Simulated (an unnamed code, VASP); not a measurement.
**FeI2 in two plane-wave programs**

Aim: how closely do two programs agree when they are given the same cell, functional and k mesh?

Main program and level: unnamed code; plane waves, with VASP 6.6.1 beside it; single point at PBE, DFT+U.

The database entry behind the starting cell has ideal inner coordinates that were not refined, so it need not match the best structure at ambient conditions.

### 1. Set-up

The structure is trigonal, space group P-3m1 (No. 164). The conventional cell has a = 4.040 Å, b = 4.040 Å, c = 6.750 Å, α = 90.00°, β = 90.00°, γ = 120.00°. Nearest to Fe lie 6 I at 2.88 Å. I has 3 Fe at 2.88 Å nearest. Farther neighbours and most contacts between anions are not listed.

### 2. VASP: single point, PBE, DFT+U

A single point gives forces, pressure and levels at one fixed geometry, so differences don't come from the geometry; what else differs is listed under the comparison.

Lines of VASP's logs that name or quote its potential files are left out.

The input, INCAR:

```
SYSTEM = FeI2
PREC = Accurate
ENCUT = 350
EDIFF = 1E-06
NELM = 150
ISMEAR = -1
SIGMA = 0.1
LREAL = .FALSE.
ALGO = Normal
GGA = PE
NBANDS = 31
ISPIN = 2
MAGMOM = 4 -4 0 0 0 0
LDAU = .TRUE.
LDAUTYPE = 2
LDAUL = 2 -1
LDAUU = 4.5 0
LDAUJ = 0 0
LDAUPRINT = 1
LASPH = .TRUE.
LMAXMIX = 4
LORBIT = 11
LWAVE = .FALSE.
LCHARG = .TRUE.
KPAR = 4
AMIX = 0.2
BMIX = 1E-04
AMIX_MAG = 0.8
BMIX_MAG = 1E-04
```

The input, POSCAR:

```
FeI2
1.0
    4.0400000000      0.0000000000      0.0000000000
   -4.0400000000      6.9974852626      0.0000000000
    0.0000000000      0.0000000000      6.7500000000
Fe I
2 4
Direct
    0.0000000000      0.0000000000      0.0000000000
    0.0000000000      0.5000000000      0.0000000000
    0.3333333333      0.3333333334      0.2500000000
    0.3333333333      0.8333333333      0.2500000000
    0.6666666667      0.1666666666      0.7500000000
    0.6666666667      0.6666666666      0.7500000000
```

The input, KPOINTS:

```
Automatic mesh
0
Gamma
6 3 4
0 0 0
```

Potentials, in the order of the species: Fe and I (PBE family, release 64).

The run is started by

```console
> mpirun -np 4 vasp_std
```

Numbers of over 12 decimals in the logs are rounded to 6 here.

The program printed:

```text
[banner, memory and clock lines left out]
running    4 mpi-ranks, on    1 nodes
 distrk:  each k-point on    1 cores,    4 groups
 distr:  one band on    1 cores,    1 groups

 POSCAR found type information on POSCAR FeI
 POSCAR found :  2 types and       6 ions
 LDA part: xc-table for (Slater+PW92), standard interpolation
 POSCAR, INCAR and KPOINTS ok, starting setup
 FFT: planning ... GRIDC
 FFT: planning ... GRID_SOFT
 FFT: planning ... GRID
 WAVECAR not read
 entering main loop
       N       E                     dE             d eps       ncg     rms          rms(c)
DAV:   1     0.275261703547E+03    0.27526E+03   -0.13368E+04  3472   0.902E+02
DAV:   2     0.129143363519E+02   -0.26235E+03   -0.25129E+03  3542   0.236E+02
DAV:   3    -0.187726596299E+02   -0.31687E+02   -0.30915E+02  4475   0.934E+01
DAV:   4    -0.201377702865E+02   -0.13651E+01   -0.13589E+01  4657   0.226E+01
DAV:   5    -0.201772810124E+02   -0.39511E-01   -0.39476E-01  4543   0.389E+00    0.165E+01
DAV:   6    -0.176321614960E+02    0.25451E+01   -0.13631E+01  4455   0.739E+01    0.147E+01
DAV:   7    -0.180482280164E+02   -0.41607E+00   -0.34607E+00  3990   0.809E+00    0.115E+01
DAV:   8    -0.192940073667E+02   -0.12458E+01   -0.12086E+00  4959   0.882E+00    0.803E+00
DAV:   9    -0.197364057845E+02   -0.44240E+00   -0.84613E-01  4963   0.105E+01    0.476E+00
DAV:  10    -0.199556054794E+02   -0.21920E+00   -0.21082E-01  4697   0.388E+00    0.168E+00
DAV:  11    -0.201000417736E+02   -0.14444E+00   -0.92933E-02  5584   0.656E+00    0.844E-01
DAV:  12    -0.201204040847E+02   -0.20362E-01   -0.27650E-02  4734   0.167E+00    0.578E-01
DAV:  13    -0.201229935971E+02   -0.25895E-02   -0.40066E-03  4796   0.649E-01    0.252E-01
DAV:  14    -0.201248522186E+02   -0.18586E-02   -0.14971E-03  4999   0.449E-01    0.107E-01
[...]
DAV:  43    -0.201258078182E+02    0.17207E-04   -0.37191E-05  5652   0.492E-02    0.376E-02
DAV:  44    -0.201258106959E+02   -0.28777E-05   -0.18726E-06  3533   0.104E-02    0.372E-02
DAV:  45    -0.201258198562E+02   -0.91603E-05   -0.13638E-03  5800   0.332E-01    0.377E-02
DAV:  46    -0.201259212914E+02   -0.10144E-03   -0.11589E-03  5856   0.305E-01    0.290E-02
DAV:  47    -0.201250846424E+02    0.83665E-03   -0.15770E-02  5506   0.115E+00    0.515E-02
DAV:  48    -0.201262554225E+02   -0.11708E-02   -0.86038E-04  3493   0.207E-01    0.262E-02
DAV:  49    -0.201262870866E+02   -0.31664E-04   -0.57265E-05  5288   0.737E-02    0.239E-02
DAV:  50    -0.201262876765E+02   -0.58993E-06   -0.47488E-06  4454   0.198E-02
   1 F= -.20126288E+02 E0= -.20126275E+02  d E =-.250978E-04  mag=     0.0000
```

Hardware: 4 MPI ranks of AMD EPYC 7R43 (Zen 3), shared host.

Parts of OUTCAR (step 2):

```text
ion  position               nearest neighbor table
   1  0.000  0.000  0.000-   5 2.88   4 2.88   5 2.88   4 2.88   6 2.88   3 2.88
   2  0.000  0.500  0.000-   3 2.88   6 2.88   4 2.88   6 2.88   3 2.88   5 2.88
   3  0.333  0.333  0.250-   2 2.88   2 2.88   1 2.88
   4  0.333  0.833  0.250-   2 2.88   1 2.88   1 2.88
   5  0.667  0.167  0.750-   1 2.88   1 2.88   2 2.88
   6  0.667  0.667  0.750-   2 2.88   2 2.88   1 2.88

  LATTYP: Found a simple orthorhombic cell.
 ALAT       =     4.0400000000
 B/A-ratio  =     1.6707920792
 C/A-ratio  =     1.7320508076

 Subroutine GETGRP returns: Found  4 space group operations
 (whereof  4 operations were pure point group operations)

The static configuration has the point symmetry C_2h.

 Found     28 irreducible k-points:

   k-points           NKPTS =     28   k-points in BZ     NKDIM =     28   number of bands    NBANDS=     31

   dimension x,y,z NGX =    28 NGY =   50 NGZ =   42
   dimension x,y,z NGXF=    56 NGYF=  100 NGZF=   84

   ENCUT  =  350.0 eV  25.72 Ry    5.07 a.u.   6.16 12.33 10.30*2*pi/ulx,y,z

   NELECT =      44.0000    total number of electrons

 k-points in reciprocal lattice and weights: Automatic mesh
   0.00000000  0.00000000  0.00000000       0.014
   0.16666667 -0.00000000  0.00000000       0.056
   0.33333333  0.00000000  0.00000000       0.056
   0.50000000  0.00000000  0.00000000       0.014
   0.00000000  0.33333333  0.00000000       0.028
   0.16666667  0.33333333  0.00000000       0.028
   0.50000000  0.33333333  0.00000000       0.028
  -0.33333333  0.33333333  0.00000000       0.028
   0.00000000  0.00000000  0.25000000       0.028
[...]
0.50000000  0.33333333  0.50000000       0.028
  -0.33333333  0.33333333  0.50000000       0.028

atom =   1  type =  1  l = 2

 onsite density matrix

spin component  1

  0.9631  0.0000  0.0000 -0.0100  0.0000
  0.0000  0.9718  0.0008 -0.0000 -0.0133
  0.0000  0.0008  0.9565 -0.0000  0.0011
 -0.0100 -0.0000 -0.0000  0.9716 -0.0000
  0.0000 -0.0133  0.0011 -0.0000  0.9605

spin component  2

  0.0332  0.0000  0.0000 -0.0306  0.0000
  0.0000  0.3431 -0.1359  0.0000  0.3216
  0.0000 -0.1359  0.0984  0.0000 -0.2247
 -0.0306  0.0000  0.0000  0.0740  0.0000
  0.0000  0.3216 -0.2247  0.0000  0.6549

 occupancies and eigenvectors

  o =  0.0162  v =  0.0000  0.0000  0.0000  0.0000  0.0000 -0.0000  0.1313  0.9540 -0.0000  0.2696      0.0000  0.0000  0.0000  0.0000  0.0000  0.0000  0.0000  0.0000  0.0000  0.0000
  o =  0.0168  v =  0.0000  0.0000  0.0000  0.0000  0.0000  0.8814  0.0000  0.0000  0.4723  0.0000      0.0000  0.0000  0.0000  0.0000  0.0000  0.0000  0.0000  0.0000  0.0000  0.0000
  o =  0.0904  v =  0.0000  0.0000  0.0000  0.0000  0.0000 -0.4723  0.0000  0.0000  0.8814 -0.0000      0.0000  0.0000  0.0000  0.0000  0.0000  0.0000  0.0000  0.0000  0.0000  0.0000
  o =  0.1417  v =  0.0000  0.0000  0.0000  0.0000  0.0000 -0.0000 -0.8528 -0.0300  0.0000  0.5214      0.0000  0.0000  0.0000  0.0000  0.0000  0.0000  0.0000  0.0000  0.0000  0.0000
  o =  0.9385  v =  0.0000  0.0000  0.0000  0.0000  0.0000  0.0000  0.5054 -0.2983  0.0000  0.8096      0.0000  0.0000  0.0000  0.0000  0.0000  0.0000  0.0000  0.0000  0.0000  0.0000
  o =  0.9514  v =  0.0000 -0.5327  0.2639 -0.0000 -0.8041  0.0000  0.0000  0.0000  0.0000  0.0000      0.0000  0.0000  0.0000  0.0000  0.0000  0.0000  0.0000  0.0000  0.0000  0.0000
  o =  0.9564  v = -0.8336  0.0000  0.0000 -0.5524  0.0000  0.0000  0.0000  0.0000  0.0000  0.0000      0.0000  0.0000  0.0000  0.0000  0.0000  0.0000  0.0000  0.0000  0.0000  0.0000
  o =  0.9569  v =  0.0000 -0.1434 -0.9645 -0.0000 -0.2216  0.0000  0.0000  0.0000  0.0000  0.0000      0.0000  0.0000  0.0000  0.0000  0.0000  0.0000  0.0000  0.0000  0.0000  0.0000
  o =  0.9782  v = -0.5524 -0.0000 -0.0000  0.8336 -0.0000  0.0000  0.0000  0.0000  0.0000  0.0000      0.0000  0.0000  0.0000  0.0000  0.0000  0.0000  0.0000  0.0000  0.0000  0.0000
  o =  0.9806  v =  0.0000 -0.8341 -0.0028  0.0000  0.5517  0.0000  0.0000  0.0000  0.0000  0.0000      0.0000  0.0000  0.0000  0.0000  0.0000  0.0000  0.0000  0.0000  0.0000  0.0000

atom =   2  type =  1  l = 2

[...]
o =  0.0168  v =  0.8814  0.0000  0.0000  0.4723  0.0000  0.0000  0.0000  0.0000  0.0000  0.0000      0.0000  0.0000  0.0000  0.0000  0.0000  0.0000  0.0000  0.0000  0.0000  0.0000
  o =  0.0904  v =  0.4723 -0.0000 -0.0000 -0.8814 -0.0000  0.0000  0.0000  0.0000  0.0000  0.0000      0.0000  0.0000  0.0000  0.0000  0.0000  0.0000  0.0000  0.0000  0.0000  0.0000
  o =  0.1417  v =  0.0000 -0.8528 -0.0300  0.0000  0.5214  0.0000  0.0000  0.0000  0.0000  0.0000      0.0000  0.0000  0.0000  0.0000  0.0000  0.0000  0.0000  0.0000  0.0000  0.0000
  o =  0.9385  v = -0.0000 -0.5054  0.2983 -0.0000 -0.8096  0.0000  0.0000  0.0000  0.0000  0.0000      0.0000  0.0000  0.0000  0.0000  0.0000  0.0000  0.0000  0.0000  0.0000  0.0000
  o =  0.9514  v =  0.0000  0.0000  0.0000  0.0000  0.0000  0.0000 -0.5327  0.2639 -0.0000 -0.8041      0.0000  0.0000  0.0000  0.0000  0.0000  0.0000  0.0000  0.0000  0.0000  0.0000
  o =  0.9564  v =  0.0000  0.0000  0.0000  0.0000  0.0000 -0.8336 -0.0000 -0.0000 -0.5524 -0.0000      0.0000  0.0000  0.0000  0.0000  0.0000  0.0000  0.0000  0.0000  0.0000  0.0000
  o =  0.9569  v =  0.0000  0.0000  0.0000  0.0000  0.0000 -0.0000  0.1434  0.9645 -0.0000  0.2216      0.0000  0.0000  0.0000  0.0000  0.0000  0.0000  0.0000  0.0000  0.0000  0.0000
  o =  0.9782  v =  0.0000  0.0000  0.0000  0.0000  0.0000 -0.5524 -0.0000 -0.0000  0.8336  0.0000      0.0000  0.0000  0.0000  0.0000  0.0000  0.0000  0.0000  0.0000  0.0000  0.0000
  o =  0.9806  v =  0.0000  0.0000  0.0000  0.0000  0.0000 -0.0000  0.8341  0.0028  0.0000 -0.5517      0.0000  0.0000  0.0000  0.0000  0.0000  0.0000  0.0000  0.0000  0.0000  0.0000

 average (electrostatic) potential at core
       1 -46.5414       2 -46.5414       3 -91.8404       4 -91.8404       5 -91.8404
       6 -91.8404

 E-fermi :   4.2871

 spin component 1
 k-point     1 :       0.0000    0.0000    0.0000
  band No.  band energies     occupation
    ...
     18       2.9050      1.00000
     19       2.9747      1.00000
     20       3.0537      1.00000
     21       3.0900      0.99999
     22       3.0941      0.99999
     23       5.6581      0.00000
     24       5.7577      0.00000
     25       5.8648      0.00000
     26       6.7201      0.00000
     27       6.9240      0.00000
    ...

 k-point     2 :       0.1667   -0.0000    0.0000
  band No.  band energies     occupation
    ...
     18       2.1826      1.00000
     19       2.2945      1.00000
     20       2.5792      1.00000
     21       2.9202      1.00000
     22       3.0919      0.99999
     23       5.6088      0.00000
     24       5.8025      0.00000
     25       5.8423      0.00000
     26       6.8052      0.00000
     27       7.0755      0.00000
    ...

 k-point     3 :       0.3333    0.0000    0.0000
  band No.  band energies     occupation
    ...
     18       1.7775      1.00000
     19       2.0763      1.00000
     20       2.1431      1.00000
     21       2.6471      1.00000
     22       2.9450      1.00000
     23       5.5069      0.00001
     24       5.6925      0.00000
     25       5.9101      0.00000
     26       6.6260      0.00000
     27       7.2714      0.00000
    ...

 k-point     4 :       0.5000    0.0000    0.0000
  band No.  band energies     occupation
    ...
     18       1.6578      1.00000
     19       1.8527      1.00000
     20       1.9345      1.00000
     21       2.7013      1.00000
     22       2.9372      1.00000
     23       5.3962      0.00002
     24       5.5512      0.00000
     25       5.9278      0.00000
     26       6.4071      0.00000
     27       7.2772      0.00000
    ...

 k-point     5 :       0.0000    0.3333    0.0000
  band No.  band energies     occupation
    ...
     18       2.3123      1.00000
     19       2.6026      1.00000
     20       2.6565      1.00000
     21       2.9918      1.00000
     22       3.2872      0.99995
     23       5.6225      0.00000
     24       5.8846      0.00000
     25       5.9012      0.00000
     26       6.9009      0.00000
     27       7.2085      0.00000
    ...

 k-point     6 :       0.1667    0.3333    0.0000
  band No.  band energies     occupation
    ...
     18       2.0102      1.00000
     19       2.4771      1.00000
     20       2.6105      1.00000
     21       2.7577      1.00000
     22       2.9298      1.00000
     23       5.6507      0.00000
     24       5.7680      0.00000
     25       5.9765      0.00000
     26       6.7535      0.00000
     27       7.6175      0.00000
    ...

  Total        1.8669167      0.7730438      0.2147228      0.0000000     -0.3018420      0.0000000
  in kB       15.6750303      6.4906409      1.8028587      0.0000000     -2.5343299      0.0000000
  external PRESSURE =       7.9895099 kB  Pullay stress =       0.0000000 kB

  energy-cutoff  :      350.00
  volume of cell :      190.82
      direct lattice vectors                 reciprocal lattice vectors
     4.040000000  0.000000000  0.000000000     0.247524752  0.142908482  0.000000000
    -4.040000000  6.997485263  0.000000000     0.000000000  0.142908482  0.000000000
     0.000000000  0.000000000  6.750000000     0.000000000  0.000000000  0.148148148

 POSITION                                       TOTAL-FORCE (eV/Angst)
 -----------------------------------------------------------------------------------
      0.00000      0.00000      0.00000         0.000000     -0.000000      0.000000
     -2.02000      3.49874      0.00000        -0.000000     -0.000000      0.000000
     -0.00000      2.33250      1.68750        -0.000000     -0.034414     -0.301661
     -2.02000      5.83124      1.68750        -0.000000     -0.034414     -0.301661
      2.02000      1.16625      5.06250         0.000000      0.034414      0.301661
      0.00000      4.66499      5.06250         0.000000      0.034414      0.301661
 -----------------------------------------------------------------------------------
    total drift:                               -0.000000      0.000000      0.000000

  FREE ENERGIE OF THE ION-ELECTRON SYSTEM (eV)
  ---------------------------------------------------
  free  energy   TOTEN  =       -20.1262876765 eV

  energy  without entropy=      -20.1262625787  energy(sigma->0) =      -20.12627513

 total charge
# of ion       s       p       d       tot
------------------------------------------
    1        0.288   0.261   6.011   6.560
    2        0.288   0.261   6.011   6.560
    3        1.511   2.791   0.018   4.321
    4        1.511   2.791   0.018   4.321
    5        1.511   2.791   0.018   4.321
    6        1.511   2.791   0.018   4.321
--------------------------------------------------
tot          6.620  11.686  12.096  30.402

 magnetization (x)
# of ion       s       p       d       tot
------------------------------------------
    1        0.029   0.020   3.616   3.665
    2       -0.029  -0.020  -3.616  -3.665
    3       -0.002  -0.008  -0.000  -0.010
    4        0.002   0.008   0.000   0.010
    5        0.002   0.008   0.000   0.010
    6       -0.002  -0.008  -0.000  -0.010
--------------------------------------------------
tot          0.000   0.000   0.000   0.000

[... 1 further part left out ...]
```

The magnetic state follows from one typed start and may not be the lowest.

[end of part 1 of 2]

[Lines on the potential files, build, host, timing and source positions are cut from VASP's logs without a mark.]

[Logs are printed without paths, hosts, clocks, repeated set-up lines and the standing remarks that a program may print on its own settings, such as how far it seeks lower states.]

[Hosts, paths, dates, database ids (printed as entryN), source tags and the programs' standing remarks are cut or masked in the printed files.]
